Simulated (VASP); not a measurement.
# Ta2Co (I4/mcm) in VASP: further runs

The runs below take Ta2Co through single point, relaxation of cell and atoms, with PBE.

Program: VASP 6.6.1. These are calculated values, not measurements. Logs are shortened: lines on timing, memory, paths and dates and some standing lists are left out, and cuts for length are marked.

### Step 1. Starting point

The structure is tetragonal, space group I4/mcm (No. 140). Conventional cell: a = 6.084 Å, b = 6.084 Å, c = 4.966 Å, α = 90.00°, β = 90.00°, γ = 90.00°. Ta (site symmetry m2m) is surrounded by 4 Co at 2.60 Å and 3 Ta at 2.78 to 2.91 Å. Around Co (site symmetry 422) lie 2 Co at 2.48 Å and 8 Ta at 2.60 Å.

The cell comes from a database or a generator and needn't be the stable form of this composition.

### Step 2. Single point, PBE

File INCAR:

```
SYSTEM = Ta2Co
PREC     = Accurate       ! precision mode
ENCUT    = 520            ! plane-wave cutoff, eV
EDIFF    = 1E-6           ! SCF threshold, eV
ISMEAR   = 0              ! smearing method
SIGMA    = 0.1            ! smearing width, eV
LREAL    = .False.        ! projectors in reciprocal space
LASPH    = .True.         ! aspherical terms in the spheres
NELM     = 100            ! most SCF steps
ALGO     = Fast           ! electronic algorithm
ISIF     = 2              ! what is computed and relaxed
LWAVE    = .False.        ! write WAVECAR
LCHARG   = .True.         ! write CHGCAR
GGA      = PE             ! functional
LELF     = .True.         ! ELF
LVHAR    = .True.       
NBANDS   = 40             ! bands
```

File KPOINTS:

```
regular mesh
0
Gamma
  4 4 4
  0 0 0
```

File POSCAR:

```
Ta2Co
1.0
   -3.0421390500      3.0421390500      2.4827621000
    3.0421390500     -3.0421390500      2.4827621000
    3.0421390500      3.0421390500     -2.4827621000
Ta Co
4 2
Direct
    0.1613538600      0.6613538300      0.8227077100
    0.6613538300      0.8386461700      0.5000000000
    0.3386461400      0.1613538600      0.5000000000
    0.8386461700      0.3386461400      0.1772923200
    0.7500000000      0.7500000000      0.0000000000
    0.2500000000      0.2500000000      0.0000000000
```

Potentials or basis: VASP PAW PBE potentials, release 64 (Ta_pv, Co).

Run with:

```sh
cat potpaw_PBE.64/Ta_pv/POTCAR potpaw_PBE.64/Co/POTCAR > POTCAR
mpirun -np 1 vasp_std > vasp.out
```

OUTCAR:

```text
SYSTEM = Ta2Co
   PREC = Accurate
   ENCUT = 520
   EDIFF = 1E-6
   ISMEAR = 0
   LREAL = .False.
   LASPH = .True.
   NELM = 100
   ISIF = 2
   GGA = PE

 ion  position               nearest neighbor table
   1  0.161  0.661  0.823-   6 2.60   5 2.60   5 2.60   6 2.60   4 2.78   4 2.91   4 2.91   2 3.17
                             2 3.17   3 3.17   3 3.17   3 3.23   2 3.23   3 3.23   2 3.23
   2  0.661  0.839  0.500-   6 2.60   5 2.60   5 2.60   6 2.60   3 2.78   3 2.91   3 2.91   4 3.17
                             1 3.17   4 3.17   1 3.17   1 3.23   4 3.23   4 3.23   1 3.23
   3  0.339  0.161  0.500-   5 2.60   5 2.60   6 2.60   6 2.60   2 2.78   2 2.91   2 2.91   4 3.17
                             1 3.17   4 3.17   1 3.17   4 3.23   1 3.23   1 3.23   4 3.23
   4  0.839  0.339  0.177-   5 2.60   6 2.60   6 2.60   5 2.60   1 2.78   1 2.91   1 2.91   2 3.17
                             2 3.17   3 3.17   3 3.17   3 3.23   2 3.23   3 3.23   2 3.23
   5  0.750  0.750  0.000-   6 2.48   6 2.48   1 2.60   4 2.60   3 2.60   3 2.60   2 2.60   2 2.60
                             1 2.60   4 2.60
   6  0.250  0.250  0.000-   5 2.48   5 2.48   1 2.60   4 2.60   3 2.60   3 2.60   2 2.60   2 2.60
                             1 2.60   4 2.60

  LATTYP: Found a body centered tetragonal cell.
 ALAT       =     6.0842781000
 C/A-ratio  =     0.8161238060

  Lattice vectors:

 A1 = (  -3.0421390500,   3.0421390500,   2.4827621000)
 A2 = (   3.0421390500,  -3.0421390500,   2.4827621000)
 A3 = (   3.0421390500,   3.0421390500,  -2.4827621000)

Analysis of symmetry for initial positions (statically):
=====================================================================
 Subroutine PRICEL returns:
 Original cell was already a primitive cell.

 Routine SETGRP: Setting up the symmetry group for a
 body centered tetragonal supercell.

 Subroutine GETGRP returns: Found 16 space group operations
 (whereof  8 operations were pure point group operations)
 out of a pool of 16 trial point group operations.

The static configuration has the point symmetry C_4h.
 The point group associated with its full space group is D_4h.

Analysis of symmetry for dynamics (positions and initial velocities):
=====================================================================
 Subroutine PRICEL returns:
 Original cell was already a primitive cell.

 Routine SETGRP: Setting up the symmetry group for a
 body centered tetragonal supercell.

 Subroutine GETGRP returns: Found 16 space group operations
 (whereof  8 operations were pure point group operations)
 out of a pool of 16 trial point group operations.

The dynamic configuration has the point symmetry C_4h.
 The point group associated with its full space group is D_4h.

 Subroutine INISYM returns: Found 16 space group operations
 (whereof  8 operations are pure point group operations),
 and found     1 'primitive' translations

----------------------------------------------------------------------------------------

                                     Primitive cell

  volume of cell :      91.9080

  direct lattice vectors                    reciprocal lattice vectors
    -3.042139050  3.042139050  2.482762100     0.000000000  0.164358036  0.201388607
     3.042139050 -3.042139050  2.482762100     0.164358036  0.000000000  0.201388607
     3.042139050  3.042139050 -2.482762100     0.164358036  0.164358036  0.000000000

  length of vectors
     4.967225347  4.967225347  4.967225347     0.259944100  0.259944100  0.232437364

  position of ions in fractional coordinates (direct lattice)
     0.161353860  0.661353830  0.822707710
     0.661353830  0.838646170  0.500000000
     0.338646140  0.161353860  0.500000000
     0.838646170  0.338646140  0.177292320
     0.750000000  0.750000000  0.000000000
     0.250000000  0.250000000  0.000000000

  ion indices of the primitive-cell ions
   primitive index   ion index
                 1           1
                 2           2
                 3           3
                 4           4
                 5           5
                 6           6

----------------------------------------------------------------------------------------

 KPOINTS: regular mesh

Automatic generation of k-mesh.
 Grid dimensions read from file:
 generate k-points for:    4    4    4

 Generating k-lattice:

  Cartesian coordinates                     Fractional coordinates (reciprocal lattice)
     0.000000000  0.041089509  0.050347152     0.250000000  0.000000000  0.000000000
     0.041089509  0.000000000  0.050347152     0.000000000  0.250000000  0.000000000
     0.041089509  0.041089509  0.000000000     0.000000000  0.000000000  0.250000000

  Length of vectors
     0.064986025  0.064986025  0.058109341

  Shift w.r.t. Gamma in fractional coordinates (k-lattice)
     0.000000000  0.000000000  0.000000000

 Subroutine IBZKPT returns following result:
 ===========================================

 Found     13 irreducible k-points:

 Following reciprocal coordinates:
            Coordinates               Weight
  0.000000  0.000000  0.000000      1.000000
  0.250000  0.000000  0.000000      8.000000
  0.500000  0.000000  0.000000      4.000000
  0.250000  0.250000  0.000000      8.000000
  0.500000  0.250000  0.000000     16.000000
 -0.250000  0.250000  0.000000      4.000000
  0.500000  0.500000  0.000000      2.000000
  0.250000  0.250000  0.250000      2.000000
 -0.250000  0.250000  0.250000      4.000000
  0.500000  0.500000  0.250000      4.000000
 -0.250000  0.500000  0.250000      8.000000
 -0.250000 -0.250000  0.250000      2.000000
  0.500000  0.500000  0.500000      1.000000
   k-points           NKPTS =     13   k-points in BZ     NKDIM =     13   number of bands    NBANDS=     40
   number of dos      NEDOS =    301   number of ions     NIONS =      6
   total plane-waves  NPLWV =  64000
   dimension x,y,z NGX =    40 NGY =   40 NGZ =   40
   dimension x,y,z NGXF=    80 NGYF=   80 NGZF=   80
   ions per type =               4   2
   NGX,Y,Z   is equivalent  to a cutoff of  13.39, 13.39, 13.39 a.u.
   NGXF,Y,Z  is equivalent  to a cutoff of  26.77, 26.77, 26.77 a.u.
 SYSTEM =  Ta2Co
   PREC   = accura    normal or accurate (medium, high low for compatibility)
   ISTART =      0    job   : 0-new  1-cont  2-samecut
   ICHARG =      2    charge: 1-file 2-atom 10-const
   ISPIN  =      1    spin polarized calculation?
   LNONCOLLINEAR =      F non collinear calculations
   LSORBIT =      F    spin-orbit coupling
   LASPH  =      T    aspherical Exc in radial PAW
   ENCUT  =  520.0 eV  38.22 Ry    6.18 a.u.   9.24  9.24  9.24*2*pi/ulx,y,z
   NELM   =    100;   NELMIN=  2; NELMDL= -5     # of ELM steps
   EDIFF  = 0.1E-05   stopping-criterion for ELM
   LREAL  =      F    real-space projection
   EDIFFG = 0.1E-04   stopping-criterion for IOM
   NSW    =      0    number of steps for IOM
   IBRION =     -1    ionic relax: 0-MD 1-quasi-New 2-CG
   NFREE  =      0    steps in history (QN), initial steepest desc. (CG)
   ISIF   =      2    stress and relaxation
   ISYM   =      2    0-nonsym 1-usesym 2-fastsym
   POTIM  = 0.5000    time-step for ionic-motion
   TEBEG  =    0.0;   TEEND  =   0.0 temperature during run
   PSTRESS=    0.0 pullay stress
   NELECT =      62.0000    total number of electrons
   NUPDOWN=      -1.0000    fix difference up-down
   EMIN   =  10.00;   EMAX   =-10.00  energy-range for DOS
   EFERMI =   0.00;   METHOD = LEGACY
   ISMEAR =     0;   SIGMA  =   0.10  broadening in eV -4-tet -1-fermi 0-gaus
   EFERMI_NEDOS =   21; number of points for ismear=-14 and -15
   IALGO  =     68    algorithm
   IMIX   =      4    mixing-type and parameters
     AMIX     =   0.40;   BMIX     =  1.00
     AMIX_MAG =   1.60;   BMIX_MAG =  1.00
  volume/ion in A,a.u.               =      15.32       103.37
  Fermi-wavevector in a.u.,A,eV,Ry     =   1.435779  2.713229 28.047892  2.061462
  Thomas-Fermi vector in A             =   2.555040
   LORBIT       =      0    0 simple, 1 ext, 2 COOP (PROOUT), +10 PAW based schemes
   GGA     = PE    functional components
   LHFCALC =     F    Hartree Fock is set to
   AEXX    =    0.0000 exact exchange contribution
   IVDW    =     0    specifies the selected vdW correction
   LEPSILON=     F    determine dielectric tensor
   LRPA    =     F    only Hartree local field effects (RPA)
 non-spin polarized calculation
 RMM-DIIS sequential band-by-band and
 Gauss-broadening in eV      SIGMA  =   0.10
  energy-cutoff  :      520.00
  volume of cell :       91.91
 maximum number of plane-waves:      2490
 NGX is ok and might be reduce to    40
   NGX = 19   NGY = 19   NGZ = 19

 number of electron      61.9999995 magnetization

 Free energy of the ion-electron system (eV)
  ---------------------------------------------------
  ext. energy  EPLUGINS =         0.00000000
  ---------------------------------------------------
  free energy    TOTEN  =       -62.85844361 eV

  energy without entropy =      -62.83355298  energy(sigma->0) =      -62.84599830

 E-fermi :   7.0909     XC(G=0): -12.9088

 val. band max:        6.9441794791   @ k =   0.5000   0.5000   0.0000
 cond. band min:       7.1009995747   @ k =   0.2500   0.0000   0.0000
 fundamental gap:      0.1568200957
 Fermi energy:         7.0909184386

 k-point     1 :       0.0000    0.0000    0.0000
  band No.  band energies     occupation
      1     -27.4024      2.00000
      2     -27.3193      2.00000
      3     -27.2396      2.00000
      4     -27.2396      2.00000
      5     -27.1579      2.00000
      6     -27.1579      2.00000
[... 32 lines left out ...]
     39       9.0154      0.00000
     40      11.5089      0.00000

 k-point     2 :       0.2500    0.0000    0.0000
  band No.  band energies     occupation
      1     -27.4513      2.00000
      2     -27.3821      2.00000
      3     -27.2888      2.00000
      4     -27.1760      2.00000
      5     -27.0661      2.00000
      6     -27.0612      2.00000
[... 462 lines left out ...]
     39      10.3553      0.00000
     40      10.3559      0.00000

 k-point    13 :       0.5000    0.5000    0.5000
  band No.  band energies     occupation
      1     -27.4981      2.00000
      2     -27.4025      2.00000
      3     -27.2410      2.00000
      4     -27.1030      2.00000
      5     -27.0696      2.00000
      6     -27.0696      2.00000
[... 32 lines left out ...]
     39       9.6809      0.00000
     40      10.1191      0.00000

------------------------ aborting loop because EDIFF is reached ----------------------------------------

  FORCE on cell =-STRESS in cart. coord.  units (eV):
  Direction    XX          YY          ZZ          XY          YZ          ZX
  --------------------------------------------------------------------------------------
  -------------------------------------------------------------------------------------
  Total        2.4997758      2.4997758      1.6108026      0.0000000     -0.0000000      0.0000000
  in kB       43.5771104     43.5771104     28.0801668      0.0000000     -0.0000000      0.0000000
  external PRESSURE =      38.4114626 kB  Pullay stress =       0.0000000 kB

 VOLUME and BASIS-vectors are now :
 -----------------------------------------------------------------------------
  energy-cutoff  :      520.00
  volume of cell :       91.91
      direct lattice vectors                 reciprocal lattice vectors
    -3.042139050  3.042139050  2.482762100     0.000000000  0.164358036  0.201388607
     3.042139050 -3.042139050  2.482762100     0.164358036  0.000000000  0.201388607
     3.042139050  3.042139050 -2.482762100     0.164358036  0.164358036  0.000000000

 POSITION                                       TOTAL-FORCE (eV/Angst)
 -----------------------------------------------------------------------------------
      4.02386      0.98172     -0.00000        -0.018136     -0.018136      0.000000
      2.06042      0.98172      2.48276         0.018136     -0.018136     -0.000000
      0.98172      2.06042      0.00000        -0.018136      0.018136     -0.000000
     -0.98172      2.06042      2.48276         0.018136      0.018136      0.000000
      0.00000      0.00000      3.72414        -0.000000     -0.000000      0.000000
      0.00000      0.00000      1.24138        -0.000000     -0.000000      0.000000
 -----------------------------------------------------------------------------------
    total drift:                               -0.000054      0.000002      0.000018

  FREE ENERGIE OF THE ION-ELECTRON SYSTEM (eV)
  ---------------------------------------------------
  free  energy   TOTEN  =       -62.8584436100 eV

  energy  without entropy=      -62.8335529832  energy(sigma->0) =      -62.84599830
```

Wall time 68 s (1 thread of Intel Xeon Platinum 8488C (Sapphire Rapids), shared host); peak memory 0.25 GiB.

What came out:

```yaml
Free_energy: -62.8584 eV
Pressure: 3.8 GPa
Largest_force: 0.026 eV/Å
Band_gap_on_the_k_mesh: none (metal or under the smearing width)
```

Forces on the atoms (eV/Å):
```
Ta  -0.018 -0.018  0.000
Ta   0.018 -0.018  0.000
Ta  -0.018  0.018  0.000
Ta   0.018  0.018  0.000
Co   0.000  0.000  0.000
Co   0.000  0.000  0.000
```

Stress tensor (GPa, compression positive):
```
4.36 0.00 0.00
0.00 4.36 0.00
0.00 0.00 2.81
```

Levels at points of the mesh, in eV from the Fermi level:
```
           k point  band 28  band 29  band 30  band 31  band 32  band 33  band 34  band 35
(0.00, 0.00, 0.00)    -0.62    -0.62    -0.37    -0.25    -0.25     0.43     0.88     0.98
(0.50, 0.00, 0.00)    -0.97    -0.81    -0.81     0.12     0.12     0.56     0.56     1.16
(0.50, 0.50, 0.00)    -0.76    -0.50    -0.47    -0.19    -0.15     0.02     1.00     1.74
(0.50, 0.50, 0.50)    -1.39    -0.68    -0.56    -0.56     0.92     1.08     1.08     1.26
```

Caveat: the k mesh is coarse (spacing up to 0.41 Å⁻¹), so the values aren't converged. Spin polarisation is off, so any magnetic state and its effect on volume and gap are missing.

### Step 3. Single point, PBE

This run uses another cell than the first one, of 15.58 Å³/atom, 1.017 times its volume.

File INCAR:

```
SYSTEM = Ta2Co
ALGO = Fast ; EDIFF = 1E-6
ENCUT = 520 ; GGA = PE
ISIF = 2 ; ISMEAR = 0
LASPH = .TRUE. ; LCHARG = .FALSE.
LREAL = .FALSE. ; LWAVE = .FALSE.
NBANDS = 40 ; NELM = 100
PREC = Accurate ; SIGMA = 0.1
```

File KPOINTS:

```
k-points
0
G
  4 4 4
  0 0 0
```

File POSCAR:

```
Ta2Co
1.0
   -3.0660471392      3.0660471392      2.4864254591
    3.0660471392     -3.0660471392      2.4864254591
    3.0660471392      3.0660471392     -2.4864254591
Ta Co
4 2
Direct
    0.1612217540      0.6612217540      0.8224435079
    0.6612217540      0.8387782460      0.5000000000
    0.3387782460      0.1612217540      0.5000000000
    0.8387782460      0.3387782460      0.1775564921
    0.7500000000      0.7500000000      0.0000000000
    0.2500000000      0.2500000000      0.0000000000
```

Potentials or basis: VASP PAW PBE potentials, release 64 (Ta_pv, Co).

Run with:

```sh
cat potpaw_PBE.64/Ta_pv/POTCAR potpaw_PBE.64/Co/POTCAR > POTCAR
mpirun -np 1 vasp_std > vasp.out
```

Run time: 71 s. Hardware: 1 thread of Intel Xeon Platinum 8488C (Sapphire Rapids), shared host; peak memory 0.26 GiB.

Results (log left out):

| Property | Result |
| --- | --- |
| Free energy | -62.8783 eV |
| Pressure | -0.2 GPa |
| Largest force | 0.017 eV/Å |
| Band gap on the k mesh | none (metal or under the smearing width) |

Forces on the atoms (eV/Å):
```
Ta   0.012  0.012  0.000
Ta  -0.012  0.012  0.000
Ta   0.012 -0.012  0.000
Ta  -0.012 -0.012  0.000
Co   0.000  0.000  0.000
Co   0.000  0.000  0.000
```

Stress tensor (GPa, compression positive):
```
-0.14  0.00  0.00
 0.00 -0.14  0.00
 0.00  0.00 -0.21
```

Levels at points of the mesh, in eV from the Fermi level:
```
           k point  band 29  band 30  band 31  band 32  band 33  band 34
(0.00, 0.00, 0.00)    -0.62    -0.37    -0.24    -0.24     0.46     0.91
(0.50, 0.00, 0.00)    -0.78    -0.78     0.11     0.11     0.56     0.56
(0.50, 0.50, 0.00)    -0.49    -0.45    -0.16    -0.16     0.01     1.02
(0.50, 0.50, 0.50)    -0.63    -0.53    -0.53     0.89     1.06     1.06
```

Caveat: the k mesh is coarse (spacing up to 0.41 Å⁻¹), so the values aren't converged. The run has no spin-orbit coupling, so splittings on Ta are missing.

### Step 4. Relaxation of cell and atoms, PBE

File INCAR:

```
SYSTEM = Ta2Co
PREC = Accurate ; ENCUT = 600
EDIFF = 1E-6 ; ISMEAR = 0
SIGMA = 0.1 ; LREAL = .FALSE.
LASPH = .TRUE. ; NELM = 100
ALGO = Fast ; ISIF = 3
LWAVE = .FALSE. ; LCHARG = .FALSE.
GGA = PE ; IBRION = 2
NSW = 60 ; EDIFFG = -0.04
```

File KPOINTS:

```
Automatic mesh
0
G
  4 4 4
  0 0 0
```

File POSCAR:

```
Ta2Co
1.0
   -3.0421390500      3.0421390500      2.4827621000
    3.0421390500     -3.0421390500      2.4827621000
    3.0421390500      3.0421390500     -2.4827621000
Ta Co
4 2
Direct
    0.1613538600      0.6613538300      0.8227077100
    0.6613538300      0.8386461700      0.5000000000
    0.3386461400      0.1613538600      0.5000000000
    0.8386461700      0.3386461400      0.1772923200
    0.7500000000      0.7500000000      0.0000000000
    0.2500000000      0.2500000000      0.0000000000
```

Run with:

```sh
cat potpaw_PBE.64/Ta_pv/POTCAR potpaw_PBE.64/Co/POTCAR > POTCAR
mpirun -np 1 vasp_std > vasp.out
```

Wall time 4.8 min (1 thread of Intel Xeon Platinum 8488C (Sapphire Rapids), shared host); peak memory 0.28 GiB.

Results (log left out):

```yaml
Free_energy: -62.8790 eV
Relaxed_volume: 15.58 Å³/atom
Relaxed_cell: a = 4.998 Å, b = 4.998 Å, c = 4.998 Å, α = 104.32°, β = 104.32°, γ = 120.35°
Space_group_after_relaxing_to_0.05_Å: I4/mcm (No. 140)
Energy_gained_by_relaxing: 3.2 meV/atom
Ionic_steps: 7
Pressure_after_relaxing: -0.2 GPa
Largest_force_after_relaxing: 0.013 eV/Å
Band_gap_on_the_k_mesh: none (metal or under the smearing width)
```

Forces in eV/Å, atoms in the order of the input:
```
Ta  -0.009 -0.009  0.000
Ta   0.009 -0.009  0.000
Ta  -0.009  0.009  0.000
Ta   0.009  0.009  0.000
Co   0.000  0.000  0.000
Co   0.000  0.000  0.000
```

Step by step:
```tsv
step	energy change (eV)	largest force (eV/Å)	pressure (GPa)	volume (Å³)
1	0.0000	0.0262	3.79	91.91
2	0.0626	0.0813	-7.38	96.80
3	-0.0185	0.0117	-0.05	93.45
4	-0.0185	0.0127	-0.06	93.48
5	-0.0184	0.0151	-0.34	93.59
6	-0.0185	0.0132	-0.15	93.51
7	-0.0193	0.0127	-0.19	93.48
```

Final structure:
```
CELL_PARAMETERS angstrom
-3.06607 3.06607 2.48596
3.06607 -3.06607 2.48596
3.06607 3.06607 -2.48596
ATOMIC_POSITIONS crystal
Ta 0.16136 0.66136 0.82273
Ta 0.66136 0.83864 0.50000
Ta 0.33864 0.16136 0.50000
Ta 0.83864 0.33864 0.17727
Co 0.75000 0.75000 0.00000
Co 0.25000 0.25000 0.00000
```

Levels at points of the mesh, in eV from the Fermi level:
```
           k point  band 28  band 29  band 30  band 31  band 32  band 33  band 34  band 35
(0.00, 0.00, 0.00)    -0.62    -0.62    -0.37    -0.24    -0.24     0.46     0.91     0.97
(0.50, 0.00, 0.00)    -0.95    -0.78    -0.78     0.11     0.11     0.57     0.57     1.14
(0.50, 0.50, 0.00)    -0.71    -0.49    -0.45    -0.16    -0.16     0.00     1.02     1.76
(0.50, 0.50, 0.50)    -1.35    -0.63    -0.53    -0.53     0.90     1.05     1.05     1.25
```

Caveat: the k mesh is coarse (spacing up to 0.41 Å⁻¹), so the values aren't converged.

### Step 5. The runs side by side

| task | cell | cutoff (eV) | gap on the mesh (eV) | pressure (GPa) | largest force (eV/Å) |
| --- | --- | --- | --- | --- | --- |
| single point | I4/mcm, 15.32 Å³/atom | 520 | none | 3.8 | 0.03 |
| single point | I4/mcm, 15.58 Å³/atom | 520 | none | -0.2 | 0.02 |
| relaxation of cell and atoms | relaxed | 600 | none | -0.2 | 0.01 |

Alike in all rows: level PBE; potentials or basis VASP PAW PBE potentials, release 64 (Ta_pv, Co); no spin polarisation; k mesh 4 × 4 × 4; smearing gaussian 0.1 eV; the mesh is coarse, so values aren't converged.

Caveats: all runs use coarse meshes.

Total energies depend on the potentials used, so only differences within one code and one set of settings carry meaning.
